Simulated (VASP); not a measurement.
# LiZn: the relaxed cell at several levels, part 3 of 3

Which functional gives the lattice of LiZn as experiment finds it, and is a dearer one worth its cost? LASPH is on for some levels and off for others; the table marks which. The start is a cell from a database of measured crystal structures.

VASP 6.6.1, plane waves and PAW; the level of theory is named at each step.

Still holding for the runs below: The k-mesh is coarse for a metal.

So far. Step 3 (Relaxation with LDA): It ends at 13.18 Å³/atom, -12.9 % from the start, with 0.04 GPa left. The conventional cell has a = 5.953 Å. That is far more than a functional's usual error. Step 4 (Relaxation with PBE): It ends at 14.68 Å³/atom, -3.1 % from the start, with -0.06 GPa left. The conventional cell has a = 6.170 Å. Against its usual tendency, PBE gives a cell smaller than the listed one.

### 5. Relaxation with r2SCAN (continued)

Level of this step: r2SCAN; plane waves and PAW (Li_sv, Zn) (VASP).

From OUTCAR (step 5):

```text
  Total        0.0133883      0.0133883      0.0133883      0.0000000     -0.0000000     -0.0000000
  in kB        0.3796523      0.3796523      0.3796523      0.0000000     -0.0000000     -0.0000000
  external PRESSURE =       0.3796523 kB  Pullay stress =       0.0000000 kB

 POSITION                                       TOTAL-FORCE (eV/Angst)
 -----------------------------------------------------------------------------------
      0.00000      0.00000      0.00000         0.000000     -0.000000      0.000000
      1.52280      1.52280      1.52280         0.000000     -0.000000      0.000000
      3.04560      3.04560      3.04560        -0.000000     -0.000000      0.000000
      4.56840      4.56840      4.56840         0.000000      0.000000     -0.000000
 -----------------------------------------------------------------------------------
    total drift:                               -0.000000     -0.000000      0.000000

  FREE ENERGIE OF THE ION-ELECTRON SYSTEM (eV)
  ---------------------------------------------------
  free  energy   TOTEN  =       -23.4452748174 eV

  energy  without entropy=      -23.4230333932  energy(sigma->0) =      -23.43415411

[... 2 parts as in an earlier step ...]

[... 2 further parts left out ...]
[key lines of the parts left out:]
E-fermi :   2.1697
```

Relaxation path:

```tsv
step	energy less that of the first step (eV)	largest force (eV/Å)	pressure (GPa)	volume (Å³)
1	0.0000	0.0000	-2.83	60.57
2	-0.0278	0.0000	-1.28	58.25
3	-0.0339	0.0000	0.04	56.50
```

```tsv
conventional cell, symmetrised	before	after	change
a (Å)	6.234	6.091	-2.3 %
b (Å)	6.234	6.091	-2.3 %
c (Å)	6.234	6.091	-2.3 %
volume (Å³/atom)	15.14	14.13	-6.7 %
```

Final coordinates:

```xyz
4
Lattice="0.0000 3.0456 3.0456 3.0456 0.0000 3.0456 3.0456 3.0456 0.0000" Properties=species:S:1:pos:R:3 pbc="T T T"
Li    0.0000    0.0000    0.0000
Li    1.5228    1.5228    1.5228
Zn    3.0456    3.0456    3.0456
Zn    4.5684    4.5684    4.5684
```

It ends at 14.13 Å³/atom, -6.7 % from the start, with 0.04 GPa left. The conventional cell has a = 6.091 Å.

### 6. Relaxation with PBEsol + D3(BJ)

This step: PBEsol with D3(BJ); plane waves and PAW (Li_sv, Zn) (VASP 6.6.1).

A dispersion term adds the long-range attraction that semilocal functionals lack. D3 with Becke-Johnson damping keeps a finite attraction at short range.

INCAR reads:

```
SYSTEM = LiZn
PREC = Accurate
ENCUT = 700
EDIFF = 1E-06
NELM = 100
ISMEAR = -1
SIGMA = 0.05
LREAL = .FALSE.
ALGO = Normal
GGA = PS
IVDW = 12
NBANDS = 21
LORBIT = 11
LWAVE = .FALSE.
LCHARG = .FALSE.
KPAR = 2
IBRION = 2
NSW = 60
ISIF = 3
EDIFFG = -0.01
```

POSCAR reads:

```
LiZn
1.0
    0.0000000000      3.1170000000      3.1170000000
    3.1170000000      0.0000000000      3.1170000000
    3.1170000000      3.1170000000      0.0000000000
Li Zn
2 2
Direct
    0.0000000000      0.0000000000      0.0000000000
    0.2500000000      0.2500000000      0.2500000000
    0.5000000000      0.5000000000      0.5000000000
    0.7500000000      0.7500000000      0.7500000000
```

KPOINTS reads:

```
Automatic mesh
0
Gamma
6 6 6
0 0 0
```

Potentials, in the order of the species: Li_sv and Zn (PBE family, release 64).

Run with:

```bash
> mpirun -np 2 vasp_std
```

The log of the run:

```text
[banner, memory and clock lines left out]
running    2 mpi-ranks, on    1 nodes
[...]
[... a notice as in an earlier step ...]

 LDA part: xc-table for (Slater+PW92), standard interpolation
 POSCAR, INCAR and KPOINTS ok, starting setup
[...]
entering main loop
       N       E                     dE             d eps       ncg     rms          rms(c)
[... 12 cycles as in an earlier step ...]
   1 F= -.89152085E+01 E0= -.89051560E+01  d E =-.891521E+01
[... from here on, the cycles between the ionic steps are left out ...]
   2 F= -.90676181E+01 E0= -.90563985E+01  d E =-.152410E+00
   3 F= -.91034856E+01 E0= -.90920220E+01  d E =-.188277E+00
   4 F= -.91049659E+01 E0= -.90935164E+01  d E =-.189757E+00
[...]
reached required accuracy - stopping structural energy minimisation
```

Elapsed: 55 s, on 2 MPI ranks of AMD EPYC 7R43, shared host; peak memory 0.46 GiB; 1.8 min of CPU time.

From OUTCAR (step 6):

```text
 Edisp (eV)   -1.24030

 Edisp (eV)   -1.25330

  Total      -0.03899    -0.03899    -0.03899    -0.00000     0.00000     0.00000
  in kB      -1.19775    -1.19775    -1.19775    -0.00000     0.00000     0.00000
  external pressure =       -1.20 kB  Pullay stress =        0.00 kB

 POSITION                                       TOTAL-FORCE (eV/Angst)
 -----------------------------------------------------------------------------------
      0.00000      0.00000      0.00000        -0.000000     -0.000000     -0.000000
      1.48269      1.48269      1.48269         0.000000      0.000000      0.000000
      2.96538      2.96538      2.96538         0.000000      0.000000      0.000000
      4.44807      4.44807      4.44807        -0.000000     -0.000000     -0.000000
 -----------------------------------------------------------------------------------
    total drift:                               -0.000000     -0.000000      0.000000

  FREE ENERGIE OF THE ION-ELECTRON SYSTEM (eV)
  ---------------------------------------------------
  free  energy   TOTEN  =        -9.1049658962 eV

  energy  without entropy=       -9.0820668731  energy(sigma->0) =       -9.09351638

[... 2 parts as in an earlier step ...]

[... 2 further parts left out ...]
[key lines of the parts left out:]
E-fermi :   2.5581
```

Dispersion corrections of this kind ignore metallic screening and tend to overbind metals.

It ends at 13.04 Å³/atom, -13.9 % from the start, with -0.12 GPa left. The conventional cell has a = 5.931 Å. That is far more than a functional's usual error. Against plain PBEsol, the dispersion term moves a by -2.2 %.

### 7. The cells as a table

This step: relaxed cells at several levels; plane waves and PAW (VASP 6.6.1).

This step runs nothing: it gathers the runs above.

Lengths are those of the conventional cell; cost is the wall time of each run, as given at its step, times its ranks, without the set-up around it; LASPH differs between rows, which moves results and costs too. Results by level, by row:

```tsv
level	volume (Å³/atom)	change from the start (%)	a (Å)	cost (core minutes)	LASPH
PBEsol	13.94	-7.9	6.065	1.67	off
LDA	13.18	-12.9	5.953	1.6	off
PBE	14.68	-3.1	6.17	1.63	off
r2SCAN	14.13	-6.7	6.091	8.44	on
PBEsol + D3(BJ)	13.04	-13.9	5.931	1.83	off
```

### 8. Summary of results

| Item | Value |
| --- | --- |
| volume, PBEsol | 13.94 Å³/atom |
| volume, LDA | 13.18 Å³/atom |
| volume, PBE | 14.68 Å³/atom |
| volume, r2SCAN | 14.13 Å³/atom |
| volume, PBEsol + D3(BJ) | 13.04 Å³/atom |

**Reading.** For LiZn the levels give volumes between 13.04 Å³/atom (PBEsol + D3(BJ)) and 14.68 Å³/atom (PBE), a spread of 12.6 %, while the cost of the finished runs spans a factor of 5.3. Against the volume of the start, a cell from experiment, PBE comes nearest (-3.1 %) and PBEsol + D3(BJ) lies farthest (-13.9 %); thermal expansion is in that cell alone. The costs hold the number of ionic steps as well as the price of the functional. Adding D3(BJ) to PBEsol changes the volume by -6.5 % (a by -2.2 %). Pairwise corrections of the D and TS kind ignore the screening in a metal, so they may overbind here. Within 0.02 Å all end in space group Fd-3m; the runs can't lower the symmetry of the start. The k-sampling is coarse for a metal, so the Fermi level, pressures and the shape of the cell carry errors. LASPH is on for some levels and off for others, so differences between them are not the functional's alone. Each is a single relaxation on the plane waves of the start cell, so larger changes of volume carry a basis-set error that was not tested here. Zero-point and thermal expansion are not included.

[Lines on the potential files, build, host, timing and source positions are cut from VASP's logs without a mark.]

[Logs are printed without paths, hosts, clocks, repeated set-up lines and the standing remarks that a program may print on its own settings, such as how far it seeks lower states.]

[Hosts, paths, dates, database ids (printed as entryN), source tags and the programs' standing remarks are cut or masked in the printed files.]

[A measured line is paired with the nearest computed mode of its activity, which favours agreement.]

[In band tables of VASP the shares of atoms and orbitals are scaled to a sum of 1 inside the atoms' spheres.]
